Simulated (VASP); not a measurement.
# CuBiSeO (P4/nmm) in VASP: notebook

CuBiSeO is run at these levels: r2SCAN; tasks: single point.

Program: VASP 6.6.1. These are calculated values, not measurements. Logs are shortened: lines on timing, memory, paths and dates and some standing lists are left out, and cuts for length are marked.

### Step 1. The cell of the first run

Symmetry: P4/nmm, No. 129, tetragonal system. Conventional cell: a = 3.950 Å, b = 3.950 Å, c = 9.068 Å, α = 90.00°, β = 90.00°, γ = 90.00°. Cu (site symmetry -4m2) has 4 Se at 2.52 Å and 4 Cu at 2.79 Å within 3.3 Å. Within 3.1 Å of Bi (site symmetry 4mm) lie 4 O at 2.35 Å. Se (site symmetry 4mm) has 4 Cu at 2.52 Å and 4 Bi at 3.27 Å within 3.3 Å. Within 3.1 Å of O (site symmetry -4m2) lie 4 Bi at 2.35 Å and 4 O at 2.79 Å.

### Step 2. Single point, r2SCAN, collinear spin

Contents of POSCAR:

```
CuBiSeO
1.0
    3.9497130000      0.0000000000      0.0000000000
    0.0000000000      3.9497130000      0.0000000000
    0.0000000000      0.0000000000      9.0675050000
Cu Bi Se O
2 2 2 2
Direct
    0.0000000000      0.0000000000      0.5000000000
    0.5000000000      0.5000000000      0.5000000000
    0.0000000000      0.5000000000      0.8601790000
    0.5000000000      0.0000000000      0.1398210000
    0.5000000000      0.0000000000      0.6728240000
    0.0000000000      0.5000000000      0.3271760000
    0.5000000000      0.5000000000      0.0000000000
    0.0000000000      0.0000000000      0.0000000000
```

Contents of INCAR.step1:

```
SYSTEM = CuBiSeO
PREC     = Accurate       ! precision mode
ENCUT    = 520            ! plane-wave cutoff, eV
ISMEAR   = 0              ! smearing method
SIGMA    = 0.1            ! smearing width, eV
LREAL    = .False.        ! projectors in reciprocal space
LASPH    = .True.         ! aspherical terms in the spheres
NELM     = 150            ! most SCF steps
ISPIN    = 2              ! spin polarisation
MAGMOM   = 1 1 0 0 0 0 0 0 ! initial moments
LMAXMIX  = 4              ! l up to which the mixer works
NBANDS   = 52             ! bands
GGA      = PE             ! functional
ALGO     = Normal         ! electronic algorithm
EDIFF    = 1E-4           ! SCF threshold, eV
LWAVE    = .True.         ! write WAVECAR
LCHARG   = .False.        ! write CHGCAR
```

Contents of INCAR.step2:

```
SYSTEM = CuBiSeO
PREC     = Accurate       ! precision mode
ENCUT    = 520            ! plane-wave cutoff, eV
EDIFF    = 1E-7           ! SCF threshold, eV
ISMEAR   = 0              ! smearing method
SIGMA    = 0.1            ! smearing width, eV
LREAL    = .False.        ! projectors in reciprocal space
LASPH    = .True.         ! aspherical terms in the spheres
NELM     = 150            ! most SCF steps
ALGO     = Normal         ! electronic algorithm
ISIF     = 2              ! what is computed and relaxed
LWAVE    = .False.        ! write WAVECAR
LCHARG   = .True.         ! write CHGCAR
ISPIN    = 2              ! spin polarisation
MAGMOM   = 1 1 0 0 0 0 0 0 ! initial moments
LORBIT   = 11             ! projections on sites
LMAXMIX  = 4              ! l up to which the mixer works
METAGGA  = R2SCAN         ! meta-GGA
LMIXTAU  = .True.       
LELF     = .True.         ! ELF
LVHAR    = .True.       
NBANDS   = 52             ! bands
ISTART   = 1
```

Contents of KPOINTS:

```
regular mesh
0
Gamma
  4 4 2
  0 0 0
```

Potentials or basis: VASP PAW PBE potentials, release 64 (Cu, Bi_d, Se, O).

Launch:

```console
> cat potpaw_PBE.64/Cu/POTCAR potpaw_PBE.64/Bi_d/POTCAR potpaw_PBE.64/Se/POTCAR potpaw_PBE.64/O/POTCAR > POTCAR
> cp INCAR.step1 INCAR
> mpirun -np 1 vasp_std > vasp.out
> cp INCAR.step2 INCAR
> mpirun -np 1 vasp_std > vasp.out
```

OUTCAR:

```text
SYSTEM = CuBiSeO
   PREC = Accurate
   ENCUT = 520
   EDIFF = 1E-7
   ISMEAR = 0
   LREAL = .False.
   LASPH = .True.
   NELM = 150
   ISIF = 2
   ISPIN = 2
   LORBIT = 11
   METAGGA = R2SCAN
   ISTART = 1

 ion  position               nearest neighbor table
   1  0.000  0.000  0.500-   5 2.52   6 2.52   6 2.52   5 2.52   2 2.79   2 2.79   2 2.79   2 2.79

   2  0.500  0.500  0.500-   5 2.52   6 2.52   5 2.52   6 2.52   1 2.79   1 2.79   1 2.79   1 2.79

   3  0.000  0.500  0.860-   7 2.35   8 2.35   8 2.35   7 2.35   5 3.27   5 3.27   5 3.27   5 3.27
                             4 3.77   4 3.77   4 3.77   4 3.77
   4  0.500  0.000  0.140-   7 2.35   8 2.35   7 2.35   8 2.35   6 3.27   6 3.27   6 3.27   6 3.27
                             3 3.77   3 3.77   3 3.77   3 3.77
   5  0.500  0.000  0.673-   1 2.52   2 2.52   2 2.52   1 2.52   3 3.27   3 3.27   3 3.27   3 3.27

   6  0.000  0.500  0.327-   1 2.52   2 2.52   1 2.52   2 2.52   4 3.27   4 3.27   4 3.27   4 3.27

   7  0.500  0.500  0.000-   3 2.35   4 2.35   4 2.35   3 2.35
   8  0.000  0.000  0.000-   3 2.35   4 2.35   3 2.35   4 2.35

  LATTYP: Found a simple tetragonal cell.
 ALAT       =     3.9497130000
 C/A-ratio  =     2.2957376903

  Lattice vectors:

 A1 = (   3.9497130000,   0.0000000000,   0.0000000000)
 A2 = (   0.0000000000,   3.9497130000,   0.0000000000)
 A3 = (   0.0000000000,   0.0000000000,   9.0675050000)

Analysis of symmetry for initial positions (statically):
=====================================================================
 Subroutine PRICEL returns:
 Original cell was already a primitive cell.

 Routine SETGRP: Setting up the symmetry group for a
 simple tetragonal supercell.

 Subroutine GETGRP returns: Found 16 space group operations
 (whereof  8 operations were pure point group operations)
 out of a pool of 16 trial point group operations.

The static configuration has the point symmetry D_2d.
 The point group associated with its full space group is D_4h.

Analysis of symmetry for dynamics (positions and initial velocities):
=====================================================================
 Subroutine PRICEL returns:
 Original cell was already a primitive cell.

 Routine SETGRP: Setting up the symmetry group for a
 simple tetragonal supercell.

 Subroutine GETGRP returns: Found 16 space group operations
 (whereof  8 operations were pure point group operations)
 out of a pool of 16 trial point group operations.

The dynamic configuration has the point symmetry D_2d.
 The point group associated with its full space group is D_4h.

Analysis of structural, dynamic, and magnetic symmetry:
=====================================================================
 Subroutine PRICEL returns:
 Original cell was already a primitive cell.

 Routine SETGRP: Setting up the symmetry group for a
 simple tetragonal supercell.

 Subroutine GETGRP returns: Found 16 space group operations
 (whereof  8 operations were pure point group operations)
 out of a pool of 16 trial point group operations.

The overall configuration has the point symmetry D_2d.
 The point group associated with its full space group is D_4h.

 Subroutine INISYM returns: Found 16 space group operations
 (whereof  8 operations are pure point group operations),
 and found     1 'primitive' translations

----------------------------------------------------------------------------------------

                                     Primitive cell

  volume of cell :     141.4552

  direct lattice vectors                    reciprocal lattice vectors
     3.949713000  0.000000000  0.000000000     0.253182953  0.000000000  0.000000000
     0.000000000  3.949713000  0.000000000     0.000000000  0.253182953  0.000000000
     0.000000000  0.000000000  9.067505000     0.000000000  0.000000000  0.110283920

  length of vectors
     3.949713000  3.949713000  9.067505000     0.253182953  0.253182953  0.110283920

  position of ions in fractional coordinates (direct lattice)
     0.000000000  0.000000000  0.500000000
     0.500000000  0.500000000  0.500000000
     0.000000000  0.500000000  0.860179000
     0.500000000  0.000000000  0.139821000
     0.500000000  0.000000000  0.672824000
     0.000000000  0.500000000  0.327176000
     0.500000000  0.500000000  0.000000000
[... 59 lines left out ...]
   NGX,Y,Z   is equivalent  to a cutoff of  12.63, 12.63, 12.83 a.u.
   NGXF,Y,Z  is equivalent  to a cutoff of  25.25, 25.25, 25.67 a.u.
 SYSTEM =  CuBiSeO
   PREC   = accura    normal or accurate (medium, high low for compatibility)
   ISTART =      1    job   : 0-new  1-cont  2-samecut
   ICHARG =      0    charge: 1-file 2-atom 10-const
   ISPIN  =      2    spin polarized calculation?
   LNONCOLLINEAR =      F non collinear calculations
   LSORBIT =      F    spin-orbit coupling
   LASPH  =      T    aspherical Exc in radial PAW
   ENCUT  =  520.0 eV  38.22 Ry    6.18 a.u.   7.34  7.34 16.86*2*pi/ulx,y,z
   NELM   =    150;   NELMIN=  2; NELMDL=  0     # of ELM steps
   EDIFF  = 0.1E-06   stopping-criterion for ELM
   LREAL  =      F    real-space projection
   EDIFFG = 0.1E-05   stopping-criterion for IOM
   NSW    =      0    number of steps for IOM
   IBRION =     -1    ionic relax: 0-MD 1-quasi-New 2-CG
   NFREE  =      0    steps in history (QN), initial steepest desc. (CG)
   ISIF   =      2    stress and relaxation
   ISYM   =      2    0-nonsym 1-usesym 2-fastsym
   POTIM  = 0.5000    time-step for ionic-motion
   TEBEG  =    0.0;   TEEND  =   0.0 temperature during run
   PSTRESS=    0.0 pullay stress
   NELECT =      76.0000    total number of electrons
   NUPDOWN=      -1.0000    fix difference up-down
   EMIN   =  10.00;   EMAX   =-10.00  energy-range for DOS
   EFERMI =   0.00;   METHOD = LEGACY
   ISMEAR =     0;   SIGMA  =   0.10  broadening in eV -4-tet -1-fermi 0-gaus
   EFERMI_NEDOS =   21; number of points for ismear=-14 and -15
   IALGO  =     38    algorithm
   IMIX   =      4    mixing-type and parameters
     AMIX     =   0.40;   BMIX     =  1.00
     AMIX_MAG =   1.60;   BMIX_MAG =  1.00
  volume/ion in A,a.u.               =      17.68       119.32
  Fermi-wavevector in a.u.,A,eV,Ry     =   1.330883  2.515003 24.099297  1.771248
  Thomas-Fermi vector in A             =   2.459936
   LORBIT       =     11    0 simple, 1 ext, 2 COOP (PROOUT), +10 PAW based schemes
   METAGGA = R2SCAN    functional components
   LHFCALC =     F    Hartree Fock is set to
   AEXX    =    0.0000 exact exchange contribution
   IVDW    =     0    specifies the selected vdW correction
   LEPSILON=     F    determine dielectric tensor
   LRPA    =     F    only Hartree local field effects (RPA)
 spin polarized calculation
 Gauss-broadening in eV      SIGMA  =   0.10
  energy-cutoff  :      520.00
  volume of cell :      141.46
 maximum number of plane-waves:      3865
 NGX is ok and might be reduce to    30
   NGX = 15   NGY = 15   NGZ = 33

 number of electron      76.0000051 magnetization      -0.0000000

 number of electron      76.0000051 magnetization       0.0000000

 Free energy of the ion-electron system (eV)
  ---------------------------------------------------
  ext. energy  EPLUGINS =         0.00000000
  ---------------------------------------------------
  free energy    TOTEN  =      -185.00329243 eV

  energy without entropy =     -185.00328602  energy(sigma->0) =     -185.00328923

 E-fermi :   6.9609     XC(G=0): -11.3815

 val. band max:        6.6827257283   @ k =   0.2500   0.0000   0.5000
 cond. band min:       7.2219847533   @ k =   0.0000   0.0000   0.0000
 fundamental gap:      0.5392590250
 Fermi energy:         6.9608784647

 spin component 1

 k-point     1 :       0.0000    0.0000    0.0000
  band No.  band energies     occupation
      1     -18.1157      1.00000
      2     -17.9154      1.00000
      3     -17.9154      1.00000
      4     -17.9095      1.00000
      5     -17.9034      1.00000
      6     -17.8826      1.00000
[... 625 lines left out ...]
     49      15.2395      0.00000
     50      15.2395      0.00000
 Fermi energy:         6.9608784647

 spin component 2

 k-point     1 :       0.0000    0.0000    0.0000
  band No.  band energies     occupation
      1     -18.1157      1.00000
      2     -17.9154      1.00000
      3     -17.9154      1.00000
      4     -17.9095      1.00000
      5     -17.9034      1.00000
      6     -17.8826      1.00000
[... 625 lines left out ...]
     49      15.2395      0.00000
     50      15.2395      0.00000
 [bands above 50 left out]

------------------------ aborting loop because EDIFF is reached ----------------------------------------

  FORCE on cell =-STRESS in cart. coord.  units (eV):
  Direction    XX          YY          ZZ          XY          YZ          ZX
  --------------------------------------------------------------------------------------
  -------------------------------------------------------------------------------------
  Total       -1.9170189     -1.9170189     -1.7730217      0.0000000      0.0000000      0.0000000
  in kB      -21.7129131    -21.7129131    -20.0819437      0.0000000      0.0000000      0.0000000
  external PRESSURE =     -21.1692566 kB  Pullay stress =       0.0000000 kB

 VOLUME and BASIS-vectors are now :
 -----------------------------------------------------------------------------
  energy-cutoff  :      520.00
  volume of cell :      141.46
      direct lattice vectors                 reciprocal lattice vectors
     3.949713000  0.000000000  0.000000000     0.253182953  0.000000000  0.000000000
     0.000000000  3.949713000  0.000000000     0.000000000  0.253182953  0.000000000
     0.000000000  0.000000000  9.067505000     0.000000000  0.000000000  0.110283920

 POSITION                                       TOTAL-FORCE (eV/Angst)
 -----------------------------------------------------------------------------------
      0.00000      0.00000      4.53375        -0.000000      0.000000      0.000000
      1.97486      1.97486      4.53375        -0.000000     -0.000000      0.000000
      0.00000      1.97486      7.79968        -0.000000      0.000000      0.172824
      1.97486      0.00000      1.26783        -0.000000      0.000000     -0.172824
      1.97486      0.00000      6.10083        -0.000000      0.000000     -0.045084
      0.00000      1.97486      2.96667        -0.000000      0.000000      0.045084
      1.97486      1.97486      0.00000         0.000000      0.000000      0.000000
      0.00000      0.00000      0.00000        -0.000000     -0.000000      0.000000
 -----------------------------------------------------------------------------------
    total drift:                                0.000000      0.000000      0.000000

  FREE ENERGIE OF THE ION-ELECTRON SYSTEM (eV)
  ---------------------------------------------------
  free  energy   TOTEN  =      -185.0032924328 eV

  energy  without entropy=     -185.0032860179  energy(sigma->0) =     -185.00328923

 total charge

# of ion       s       p       d       tot
------------------------------------------
    1        0.331   0.310   9.313   9.954
    2        0.331   0.310   9.313   9.954
    3        1.608   0.839   9.997  12.444
    4        1.608   0.839   9.997  12.444
    5        1.437   2.422   0.047   3.906
    6        1.437   2.422   0.047   3.906
    7        1.582   3.419   0.000   5.001
    8        1.582   3.419   0.000   5.001
--------------------------------------------------
tot          9.918  13.981  38.712  62.611

 magnetization (x)

# of ion       s       p       d       tot
------------------------------------------
    1       -0.000  -0.000  -0.000  -0.000
    2       -0.000  -0.000  -0.000  -0.000
    3        0.000   0.000  -0.000   0.000
    4        0.000   0.000  -0.000   0.000
    5        0.000   0.000   0.000   0.000
    6        0.000   0.000   0.000   0.000
    7        0.000  -0.000   0.000  -0.000
    8        0.000  -0.000   0.000  -0.000
--------------------------------------------------
tot          0.000   0.000  -0.000   0.000
```

Run time: 15 min. Hardware: 1 thread of Intel Xeon 8259CL, shared host; peak memory 0.4 GiB.

What came out:

```yaml
Free_energy: -185.0033 eV
Pressure: -2.1 GPa
Largest_force: 0.173 eV/Å
Band_gap_on_the_k_mesh: 0.54 eV (least direct gap 0.58 eV)
Net_moment: 0.00 μB per cell
Valence_electrons_inside_the_program's_atomic_spheres: Cu 9.95; Bi 12.44; Se 3.91; O 5.00
```

Forces in eV/Å, atoms in the order of the input:
```
Cu   0.000  0.000  0.000
Cu   0.000  0.000  0.000
Bi   0.000  0.000  0.173
Bi   0.000  0.000 -0.173
Se   0.000  0.000 -0.045
Se   0.000  0.000  0.045
O    0.000  0.000  0.000
O    0.000  0.000  0.000
```

Caveat: the PAW data sets were made with another functional, which shifts forces and pressure a little; spin-orbit coupling is left out, which moves the levels of the heavy elements. A k mesh can miss the band edges.

### Step 3. Single point, r2SCAN (16.81 Å³/atom)

This run uses another cell than the first one, of 16.81 Å³/atom.

Contents of POSCAR:

```
CuBiSeO
1.0
    3.8887898471      0.0000000000      0.0000000000
    0.0000000000      3.8887898471      0.0000000000
    0.0000000000      0.0000000000      8.8899790802
Cu Bi Se O
2 2 2 2
Direct
    0.0000000000      0.0000000000      0.5000000000
    0.5000000000      0.5000000000      0.5000000000
    0.0000000000      0.5000000000      0.8589880053
    0.5000000000      0.0000000000      0.1410119947
    0.5000000000      0.0000000000      0.6738797468
    0.0000000000      0.5000000000      0.3261202532
    0.5000000000      0.5000000000      0.0000000000
    0.0000000000      0.0000000000      0.0000000000
```

Contents of INCAR.step1:

```
PREC = Accurate ; ENCUT = 520
ISMEAR = 0 ; SIGMA = 0.02
LREAL = False ; LASPH = True
NELM = 60 ; NBANDS = 48
GGA = PE ; ALGO = Normal
EDIFF = 1E-4 ; LWAVE = True
LCHARG = False
```

Contents of INCAR.step2:

```
PREC = Accurate ; ENCUT = 520
EDIFF = 1E-6 ; ISMEAR = 0
SIGMA = 0.02 ; LREAL = False
LASPH = True ; NELM = 60
ALGO = Normal ; ISIF = 2
LWAVE = False ; LCHARG = False
METAGGA = R2SCAN ; LMIXTAU = True
NBANDS = 48 ; ISTART = 1
```

Contents of KPOINTS:

```
Automatic mesh
0
Gamma
  10 10 4
```

Potentials or basis: VASP PAW PBE potentials, release 64 (Cu, Bi_d, Se, O).

Launch:

```console
> cat potpaw_PBE.64/Cu/POTCAR potpaw_PBE.64/Bi_d/POTCAR potpaw_PBE.64/Se/POTCAR potpaw_PBE.64/O/POTCAR > POTCAR
> cp INCAR.step1 INCAR
> mpirun -np 1 vasp_std > vasp.out
> cp INCAR.step2 INCAR
> mpirun -np 1 vasp_std > vasp.out
```

It took 35 min on 1 thread of AMD EPYC (Zen 3), shared host; peak memory 0.49 GiB.

It converged, with:

| Quantity | Value |
| --- | --- |
| Free energy | -185.0329 eV |
| Pressure | 3.1 GPa |
| Largest force | 0.104 eV/Å |
| Band gap on the k mesh | 0.70 eV (least direct gap 0.77 eV) |

Forces on the atoms (eV/Å):
```
Cu   0.000  0.000  0.000
Cu   0.000  0.000  0.000
Bi   0.000  0.000 -0.104
Bi   0.000  0.000  0.104
Se   0.000  0.000  0.019
Se   0.000  0.000 -0.019
O    0.000  0.000  0.000
O    0.000  0.000  0.000
```

Stress tensor (GPa, compression positive):
```
3.18 0.00 0.00
0.00 3.18 0.00
0.00 0.00 3.08
```

Levels at points of the mesh, in eV from the valence-band top:
| k point | band 34 | band 35 | band 36 | band 37 | band 38 | band 39 | band 40 | band 41 | band 42 | band 43 |
| --- | --- | --- | --- | --- | --- | --- | --- | --- | --- | --- |
| (0.00, 0.00, 0.00) | -1.44 | -1.20 | -0.84 | -0.41 | -0.41 | 0.73 | 1.35 | 3.65 | 3.65 | 3.93 |
| (0.50, 0.00, 0.00) | -2.07 | -0.65 | -0.65 | -0.28 | -0.28 | 2.34 | 2.34 | 3.38 | 3.38 | 3.90 |
| (0.50, 0.50, 0.00) | -1.90 | -1.80 | -1.80 | -1.22 | -1.22 | 1.00 | 1.00 | 2.99 | 2.99 | 4.44 |
| (0.00, 0.00, 0.50) | -1.52 | -1.20 | -0.83 | -0.08 | -0.08 | 0.70 | 0.82 | 2.82 | 2.82 | 4.05 |
| (0.50, 0.00, 0.50) | -2.07 | -0.59 | -0.59 | -0.30 | -0.30 | 2.18 | 2.18 | 3.45 | 3.45 | 3.97 |
| (0.50, 0.50, 0.50) | -2.02 | -1.80 | -1.80 | -1.03 | -1.03 | 2.06 | 2.06 | 2.87 | 2.87 | 3.38 |

Caveat: the cell stands under pressure; the PAW data sets were made with another functional, which shifts forces and pressure a little; spin-orbit coupling is left out, which moves the levels of the heavy elements. A k mesh can miss the band edges.
